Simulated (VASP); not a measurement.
# Si (Fd-3m) in VASP: a series of runs

Runs on Si. Level: PBE+D3(BJ). Tasks: single point.

Everything below comes from runs of VASP 6.6.1. Logs are shortened: lines on timing, memory, paths and dates and some standing lists are left out, and cuts for length are marked.

**1. The undisturbed crystal**

The structure is cubic, space group Fd-3m (No. 227). The conventional cell has a = 5.422 Å, b = 5.422 Å, c = 5.422 Å, α = 90.00°, β = 90.00°, γ = 90.00°. Si (site symmetry -43m) is surrounded by 4 Si at 2.35 Å.

**2. Single point, PBE+D3(BJ) (clean slab, lower planes held)**

INCAR reads:

```
PREC = Accurate
ENCUT = 520
EDIFF = 1E-6
ISMEAR = 0
SIGMA = 0.05
LREAL = Auto
LASPH = T
NELM = 100
ALGO = Fast
ISIF = 2
LWAVE = F
LCHARG = T
LDIPOL = T
IDIPOL = 3
DIPOL = 0.5 0.5 0.490
GGA = PE
IVDW = 12
LELF = T
LVHAR = T
LVACPOTAV = T
NBANDS = 66
```

KPOINTS reads:

```
Automatic mesh
0
Gamma
  3 3 1
```

POSCAR reads:

```
Si4HCl
1.0
    7.6671877233      0.0000000000      0.0000000000
   -3.8335938617      6.6399793440      0.0000000000
    0.0000000000      0.0000000000     23.4271453509
Si H Cl
16 4 4
Direct
    0.6666666667      0.3333333333      0.4029513566
    0.6666666667      0.8333333333      0.4029513566
    0.1666666667      0.3333333333      0.4029513566
    0.1666666667      0.8333333333      0.4029513566
    0.5000000000      0.5000000000      0.4363540208
    0.5000000000      0.0000000000      0.4363540208
    0.0000000000      0.5000000000      0.4363540208
    0.0000000000      0.0000000000      0.4363540208
    0.0000000000      0.5000000000      0.5364900987
    0.0000000000      0.0000000000      0.5364900987
    0.5000000000      0.5000000000      0.5364900987
    0.5000000000      0.0000000000      0.5364900987
    0.8333333333      0.6666666667      0.5694761307
    0.8333333333      0.1666666667      0.5694761307
    0.3333333333      0.6666666667      0.5694761307
    0.3333333333      0.1666666667      0.5694761307
    0.6666666667      0.3333333333      0.3388432407
    0.6666666667      0.8333333333      0.3388432407
    0.1666666667      0.3333333333      0.3388432407
    0.1666666667      0.8333333333      0.3388432407
    0.8333333333      0.6666666667      0.6578861874
    0.8333333333      0.1666666667      0.6578861874
    0.3333333333      0.6666666667      0.6578861874
    0.3333333333      0.1666666667      0.6578861874
```

Potentials or basis: VASP PAW PBE potentials, release 64 (Si, H, Cl).

On the command line:

```console
cat potpaw_PBE.64/Si/POTCAR potpaw_PBE.64/H/POTCAR potpaw_PBE.64/Cl/POTCAR > POTCAR
mpirun -np 1 vasp_std > vasp.out
```

OUTCAR:

```text
PREC = Accurate
   ENCUT = 520
   EDIFF = 1E-6
   ISMEAR = 0
   LREAL = Auto
   LASPH = T
   NELM = 100
   ISIF = 2
   GGA = PE
   IVDW = 12
 IVDW          = 12

 ion  position               nearest neighbor table
   1  0.667  0.333  0.403-  17 1.50   7 2.35   6 2.35   5 2.35
   2  0.667  0.833  0.403-  18 1.50   8 2.35   5 2.35   6 2.35
   3  0.167  0.333  0.403-  19 1.50   5 2.35   8 2.35   7 2.35
   4  0.167  0.833  0.403-  20 1.50   6 2.35   7 2.35   8 2.35
   5  0.500  0.500  0.436-  11 2.35   3 2.35   2 2.35   1 2.35
   6  0.500  0.000  0.436-  12 2.35   4 2.35   1 2.35   2 2.35
[... 8 lines left out ...]
  15  0.333  0.667  0.569-  23 2.07   9 2.34  12 2.34  11 2.34
  16  0.333  0.167  0.569-  24 2.07  10 2.34  11 2.34  12 2.34
  17  0.667  0.333  0.339-   1 1.50
  18  0.667  0.833  0.339-   2 1.50
  19  0.167  0.333  0.339-   3 1.50
  20  0.167  0.833  0.339-   4 1.50
  21  0.833  0.667  0.658-  13 2.07
  22  0.833  0.167  0.658-  14 2.07
  23  0.333  0.667  0.658-  15 2.07
  24  0.333  0.167  0.658-  16 2.07

  LATTYP: Found a hexagonal cell.
 ALAT       =     7.6671877233
 C/A-ratio  =     3.0555069468

  Lattice vectors:

 A1 = (   7.6671877233,   0.0000000000,   0.0000000000)
 A2 = (  -3.8335938617,   6.6399793440,   0.0000000000)
 A3 = (   0.0000000000,   0.0000000000,  23.4271453509)

Analysis of symmetry for initial positions (statically):
=====================================================================
 Subroutine PRICEL returns following result:

  LATTYP: Found a hexagonal cell.
 ALAT       =     3.8335938616
 C/A-ratio  =     6.1110138936

  Lattice vectors:

 A1 = (   3.8335938617,   0.0000000000,   0.0000000000)
 A2 = (  -1.9167969308,   3.3199896720,   0.0000000000)
 A3 = (   0.0000000000,   0.0000000000,  23.4271453509)

   4 primitive cells build up your supercell.

 Routine SETGRP: Setting up the symmetry group for a
 hexagonal supercell.

 Subroutine GETGRP returns: Found  6 space group operations
 (whereof  6 operations were pure point group operations)
 out of a pool of 24 trial point group operations.

The static configuration has the point symmetry C_3v.

Analysis of symmetry for dynamics (positions and initial velocities):
=====================================================================
 Subroutine PRICEL returns following result:

  LATTYP: Found a hexagonal cell.
 ALAT       =     3.8335938616
 C/A-ratio  =     6.1110138936

  Lattice vectors:

 A1 = (   3.8335938617,   0.0000000000,   0.0000000000)
 A2 = (  -1.9167969308,   3.3199896720,   0.0000000000)
 A3 = (   0.0000000000,   0.0000000000,  23.4271453509)

   4 primitive cells build up your supercell.

 Routine SETGRP: Setting up the symmetry group for a
 hexagonal supercell.

 Subroutine GETGRP returns: Found  6 space group operations
 (whereof  6 operations were pure point group operations)
 out of a pool of 24 trial point group operations.

The dynamic configuration has the point symmetry C_3v.

 Subroutine INISYM returns: Found  6 space group operations
 (whereof  6 operations are pure point group operations),
 and found     4 'primitive' translations

----------------------------------------------------------------------------------------

                                     Primitive cell

  volume of cell :     298.1688

  direct lattice vectors                    reciprocal lattice vectors
     3.833593862  0.000000000  0.000000000     0.260851837  0.150602878  0.000000000
    -1.916796931  3.319989672  0.000000000     0.000000000  0.301205756  0.000000000
     0.000000000  0.000000000 23.427145351     0.000000000  0.000000000  0.042685525

  length of vectors
     3.833593862  3.833593862 23.427145351     0.301205756  0.301205756  0.042685525

  position of ions in fractional coordinates (direct lattice)
     0.333333333  0.666666667  0.402951357
     1.000000000  0.000000000  0.436354021
     1.000000000  0.000000000  0.536490099
     0.666666667  0.333333333  0.569476131
     0.333333333  0.666666667  0.338843241
     0.666666667  0.333333333  0.657886187

  ion indices of the primitive-cell ions
   primitive index   ion index
                 1           1
                 2           5
                 3          11
                 4          14
                 5          17
                 6          22

----------------------------------------------------------------------------------------

 KPOINTS: Automatic mesh

Automatic generation of k-mesh.
 Grid dimensions read from file:
 generate k-points for:    3    3    1

 Generating k-lattice:

  Cartesian coordinates                     Fractional coordinates (reciprocal lattice)
     0.043475306  0.025100480  0.000000000     0.333333333  0.000000000  0.000000000
     0.000000000  0.050200959  0.000000000     0.000000000  0.333333333  0.000000000
     0.000000000  0.000000000  0.042685525     0.000000000  0.000000000  1.000000000

  Length of vectors
     0.050200959  0.050200959  0.042685525

  Shift w.r.t. Gamma in fractional coordinates (k-lattice)
     0.000000000  0.000000000  0.000000000

 Subroutine IBZKPT returns following result:
 ===========================================

 Found      3 irreducible k-points:

 Following reciprocal coordinates:
            Coordinates               Weight
  0.000000  0.000000  0.000000      1.000000
  0.333333  0.000000  0.000000      6.000000
  0.333333  0.333333  0.000000      2.000000
   k-points           NKPTS =      3   k-points in BZ     NKDIM =      3   number of bands    NBANDS=     66
   number of dos      NEDOS =    301   number of ions     NIONS =     24
   total plane-waves  NPLWV = 648000
   dimension x,y,z NGX =    60 NGY =   60 NGZ =  180
   dimension x,y,z NGXF=   120 NGYF=  120 NGZF=  360
   ions per type =              16   4   4
   NGX,Y,Z   is equivalent  to a cutoff of  13.01, 13.01, 12.77 a.u.
   NGXF,Y,Z  is equivalent  to a cutoff of  26.02, 26.02, 25.55 a.u.
 SYSTEM =  unknown system
   PREC   = accura    normal or accurate (medium, high low for compatibility)
   ISTART =      0    job   : 0-new  1-cont  2-samecut
   ICHARG =      2    charge: 1-file 2-atom 10-const
   ISPIN  =      1    spin polarized calculation?
   LNONCOLLINEAR =      F non collinear calculations
   LSORBIT =      F    spin-orbit coupling
   LASPH  =      T    aspherical Exc in radial PAW
   ENCUT  =  520.0 eV  38.22 Ry    6.18 a.u.  14.26 14.26 43.56*2*pi/ulx,y,z
   NELM   =    100;   NELMIN=  2; NELMDL= -5     # of ELM steps
   EDIFF  = 0.1E-05   stopping-criterion for ELM
   LREAL  =      T    real-space projection
   EDIFFG = 0.1E-04   stopping-criterion for IOM
   NSW    =      0    number of steps for IOM
   IBRION =     -1    ionic relax: 0-MD 1-quasi-New 2-CG
   NFREE  =      0    steps in history (QN), initial steepest desc. (CG)
   ISIF   =      2    stress and relaxation
   ISYM   =      2    0-nonsym 1-usesym 2-fastsym
   POTIM  = 0.5000    time-step for ionic-motion
   TEBEG  =    0.0;   TEEND  =   0.0 temperature during run
   PSTRESS=    0.0 pullay stress
   NELECT =      96.0000    total number of electrons
   NUPDOWN=      -1.0000    fix difference up-down
   EMIN   =  10.00;   EMAX   =-10.00  energy-range for DOS
   EFERMI =   0.00;   METHOD = LEGACY
   ISMEAR =     0;   SIGMA  =   0.05  broadening in eV -4-tet -1-fermi 0-gaus
   EFERMI_NEDOS =   21; number of points for ismear=-14 and -15
   IALGO  =     68    algorithm
   IMIX   =      4    mixing-type and parameters
     AMIX     =   0.40;   BMIX     =  1.00
     AMIX_MAG =   1.60;   BMIX_MAG =  1.00
  volume/ion in A,a.u.               =      49.69       335.36
  Fermi-wavevector in a.u.,A,eV,Ry     =   0.706846  1.335744  6.797887  0.499631
  Thomas-Fermi vector in A             =   1.792735
   LORBIT       =      0    0 simple, 1 ext, 2 COOP (PROOUT), +10 PAW based schemes
   GGA     = PE    functional components
   LHFCALC =     F    Hartree Fock is set to
   AEXX    =    0.0000 exact exchange contribution
   IVDW    =    12    specifies the selected vdW correction
   LEPSILON=     F    determine dielectric tensor
   LRPA    =     F    only Hartree local field effects (RPA)
 non-spin polarized calculation
 RMM-DIIS sequential band-by-band and
 Gauss-broadening in eV      SIGMA  =   0.05
  energy-cutoff  :      520.00
  volume of cell :     1192.68
 maximum number of plane-waves:     32121
 NGX is ok and might be reduce to    60
   NGX = 29   NGY = 29   NGZ = 87

 dipolmoment           0.000000      0.000000     -0.017468 electrons x Angstroem

 number of electron      96.0000000 magnetization

 dipolmoment           0.000000      0.000000      0.298885 electrons x Angstroem

 Free energy of the ion-electron system (eV)
  ---------------------------------------------------
  ext. energy  EPLUGINS =         0.00000000
  ---------------------------------------------------
  free energy    TOTEN  =      -112.63902813 eV

  energy without entropy =     -112.63902813  energy(sigma->0) =     -112.63902813

 E-fermi :  -1.3748     XC(G=0):  -3.8623

 val. band max:       -1.6433743998   @ k =   0.0000   0.0000   0.0000
 cond. band min:      -0.3992607158   @ k =   0.0000   0.0000   0.0000
 fundamental gap:      1.2441136840
 Fermi energy:        -1.3748002034

 k-point     1 :       0.0000    0.0000    0.0000
  band No.  band energies     occupation
      1     -17.3278      2.00000
      2     -17.0823      2.00000
      3     -17.0823      2.00000
      4     -17.0823      2.00000
      5     -12.9976      2.00000
      6     -11.8125      2.00000
[... 52 lines left out ...]
     59       0.6328      0.00000
     60       1.6767      0.00000

 k-point     2 :       0.3333    0.0000    0.0000
  band No.  band energies     occupation
      1     -17.2683      2.00000
      2     -17.1457      2.00000
      3     -17.0829      2.00000
      4     -17.0829      2.00000
      5     -12.6855      2.00000
      6     -11.7945      2.00000
[... 52 lines left out ...]
     59       1.7813      0.00000
     60       1.7813      0.00000

 k-point     3 :       0.3333    0.3333    0.0000
  band No.  band energies     occupation
      1     -17.1769      2.00000
      2     -17.1769      2.00000
      3     -17.1769      2.00000
      4     -17.0514      2.00000
      5     -12.0793      2.00000
      6     -12.0793      2.00000
[... 52 lines left out ...]
     59       2.1782      0.00000
     60       2.1782      0.00000
 [bands above 60 left out]

------------------------ aborting loop because EDIFF is reached ----------------------------------------

 Edisp (eV)   -4.59724

 E8    (eV) :    -1.9078

  FORCE on cell =-STRESS in cart. coord.  units (eV):
  Direction    XX          YY          ZZ          XY          YZ          ZX
  --------------------------------------------------------------------------------------
  -------------------------------------------------------------------------------------
  Total       1.59730     1.59730    -1.28525    -0.00000     0.00000    -0.00000
  in kB       2.14573     2.14573    -1.72653    -0.00000     0.00000    -0.00000
  external pressure =        0.85 kB  Pullay stress =        0.00 kB

 VOLUME and BASIS-vectors are now :
 -----------------------------------------------------------------------------
  energy-cutoff  :      520.00
  volume of cell :     1192.68
      direct lattice vectors                 reciprocal lattice vectors
     7.667187723  0.000000000  0.000000000     0.130425918  0.075301439  0.000000000
    -3.833593862  6.639979344  0.000000000     0.000000000  0.150602878  0.000000000
     0.000000000  0.000000000 23.427145351     0.000000000  0.000000000  0.042685525

 POSITION                                       TOTAL-FORCE (eV/Angst)
 -----------------------------------------------------------------------------------
      3.83359      2.21333      9.44000         0.000000      0.000000      0.145644
      1.91680      5.53332      9.44000         0.000000      0.000000      0.145644
      0.00000      2.21333      9.44000         0.000000      0.000000      0.145644
     -1.91680      5.53332      9.44000         0.000000      0.000000      0.145644
      1.91680      3.31999     10.22253         0.000000      0.000000     -0.132009
      3.83359      0.00000     10.22253         0.000000      0.000000     -0.132009
[... 16 lines left out ...]
     -0.00000      4.42665     15.41240        -0.000000     -0.000000     -0.062865
      1.91680      1.10666     15.41240        -0.000000     -0.000000     -0.062865
 -----------------------------------------------------------------------------------
    total drift:                                0.000002     -0.000001      0.031058

  FREE ENERGIE OF THE ION-ELECTRON SYSTEM (eV)
  ---------------------------------------------------
  free  energy   TOTEN  =      -117.2362668624 eV

  energy  without entropy=     -117.2362668624  energy(sigma->0) =     -117.23626686

 vacuum level on the upper side and lower side of the slab         4.125         3.063
```

It took 10 min on 1 thread of Intel Xeon 6975P-C (Granite Rapids), shared host; peak memory 1.3 GiB.

Results:

| Item | Value |
| --- | --- |
| Free energy | -117.2363 eV |
| Largest force | 0.146 eV/Å |
| Band gap on the k mesh | 1.24 eV |
| Dispersion energy per atom | -0.192 eV |
| Ionisation potential of the upper face | 5.77 eV |

Forces in eV/Å, atoms in the order of the input:
```
Si   0.000  0.000  0.146
Si   0.000  0.000  0.146
Si   0.000  0.000  0.146
Si   0.000  0.000  0.146
Si   0.000  0.000 -0.132
Si   0.000  0.000 -0.132
Si   0.000  0.000 -0.132
Si   0.000  0.000 -0.132
Si   0.000  0.000  0.014
Si   0.000  0.000  0.014
Si   0.000  0.000  0.014
Si   0.000  0.000  0.014
Si   0.000  0.000  0.039
Si   0.000  0.000  0.039
Si   0.000  0.000  0.039
Si   0.000  0.000  0.039
H    0.000  0.000 -0.004
H    0.000  0.000 -0.004
H    0.000  0.000 -0.004
H    0.000  0.000 -0.004
Cl   0.000  0.000 -0.063
Cl   0.000  0.000 -0.063
Cl   0.000  0.000 -0.063
Cl   0.000  0.000 -0.063
```

Levels at points of the mesh, in eV from the valence-band top:
```
           k point  band 45  band 46  band 47  band 48  band 49  band 50  band 51  band 52
(0.00, 0.00, 0.00)    -0.67    -0.67     0.00     0.00     1.24     1.24     1.24     1.82
```

**3. Single point, PBE+D3(BJ) (the slab at its places in the relaxed adsorbed structure)**

INCAR reads:

```
SYSTEM = Si4HCl
PREC     = Accurate       ! precision mode
ENCUT    = 520            ! plane-wave cutoff, eV
EDIFF    = 1E-6           ! SCF threshold, eV
ISMEAR   = 0              ! smearing method
SIGMA    = 0.05           ! smearing width, eV
LREAL    = Auto         
LASPH    = .TRUE.         ! aspherical terms in the spheres
NELM     = 100            ! most SCF steps
ALGO     = Fast           ! electronic algorithm
ISIF     = 2              ! what is computed and relaxed
LWAVE    = .FALSE.        ! write WAVECAR
LCHARG   = .TRUE.         ! write CHGCAR
LDIPOL   = .TRUE.       
IDIPOL   = 3            
DIPOL    = 0.5 0.5 0.418
GGA      = PE             ! functional
IVDW     = 12             ! dispersion correction
LELF     = .TRUE.         ! ELF
LVHAR    = .TRUE.       
LVACPOTAV= .TRUE.       
NBANDS   = 66             ! bands
```

KPOINTS reads:

```
regular mesh
0
G
  3 3 1
  0 0 0
```

POSCAR reads:

```
Si4HCl
1.0
    7.6671877233      0.0000000000      0.0000000000
   -3.8335938617      6.6399793440      0.0000000000
    0.0000000000      0.0000000000     27.5048453509
Si H Cl
16 4 4
Direct
    0.6666666667      0.3333333333      0.3432122551
    0.6666666667      0.8333333333      0.3432122551
    0.1666666667      0.3333333333      0.3432122551
    0.1666666667      0.8333333333      0.3432122551
    0.5000000000      0.5000000000      0.3716628448
    0.5000000000      0.0000000000      0.3716628448
    0.0000000000      0.5000000000      0.3716628448
    0.0000000000      0.0000000000      0.3716628448
   -0.0003659301      0.4996777217      0.4568831766
   -0.0000353457      0.0000136898      0.4569558526
    0.4998796789      0.4997690366      0.4569670763
    0.4999260669     -0.0000802314      0.4569689574
    0.8333197662      0.6666088116      0.4849177799
    0.8332112013      0.1665192653      0.4850060771
    0.3329250888      0.6663454427      0.4848071810
    0.3332445257      0.1664759954      0.4850699282
    0.6664379915      0.3331809329      0.2885773036
    0.6666259292      0.8332544782      0.2885789846
    0.1667600223      0.3333334745      0.2885781561
    0.1667185143      0.8333614151      0.2885777115
    0.8340783795      0.6667670312      0.5602176247
    0.8339860879      0.1663092216      0.5602761149
    0.3313838608      0.6649990487      0.5601172692
    0.3334843439      0.1664419126      0.5603734534
```

Potentials or basis: VASP PAW PBE potentials, release 64 (Si, H, Cl).

On the command line:

```console
cat potpaw_PBE.64/Si/POTCAR potpaw_PBE.64/H/POTCAR potpaw_PBE.64/Cl/POTCAR > POTCAR
mpirun -np 1 vasp_std > vasp.out
```

Wall time 20 min (1 thread of Intel Xeon 6975P-C (Granite Rapids), shared host); peak memory 1.5 GiB.

The run converged. Its results:

- Free energy: -117.2318 eV
- Largest force: 0.150 eV/Å
- Band gap on the k mesh: 1.24 eV
- Dispersion energy per atom: -0.192 eV
- Ionisation potential of the upper face: 5.77 eV

Forces in eV/Å, atoms in the order of the input:
```
Si   0.000  0.000  0.132
Si   0.000 -0.001  0.139
Si   0.001  0.000  0.135
Si   0.000  0.001  0.138
Si   0.003 -0.005 -0.129
Si   0.000  0.003 -0.129
Si  -0.004 -0.007 -0.150
Si   0.002  0.002 -0.132
Si   0.000  0.004 -0.002
Si   0.003 -0.002 -0.007
Si   0.000  0.000 -0.007
Si  -0.004 -0.003 -0.004
Si  -0.003  0.003  0.048
Si   0.006 -0.005  0.033
Si   0.004 -0.001  0.060
Si  -0.002  0.002  0.037
H    0.001  0.000  0.011
H    0.000  0.000  0.011
H   -0.001  0.000  0.011
H    0.000 -0.001  0.012
Cl  -0.008 -0.003 -0.052
Cl  -0.010 -0.001 -0.045
Cl   0.010  0.012 -0.050
Cl   0.001  0.001 -0.061
```

Levels at points of the mesh, in eV from the valence-band top:
| k point | band 44 | band 45 | band 46 | band 47 | band 48 | band 49 | band 50 | band 51 | band 52 | band 53 |
| --- | --- | --- | --- | --- | --- | --- | --- | --- | --- | --- |
| (0.00, 0.00, 0.00) | -1.16 | -0.67 | -0.67 | 0.00 | 0.00 | 1.24 | 1.24 | 1.25 | 1.81 | 1.92 |
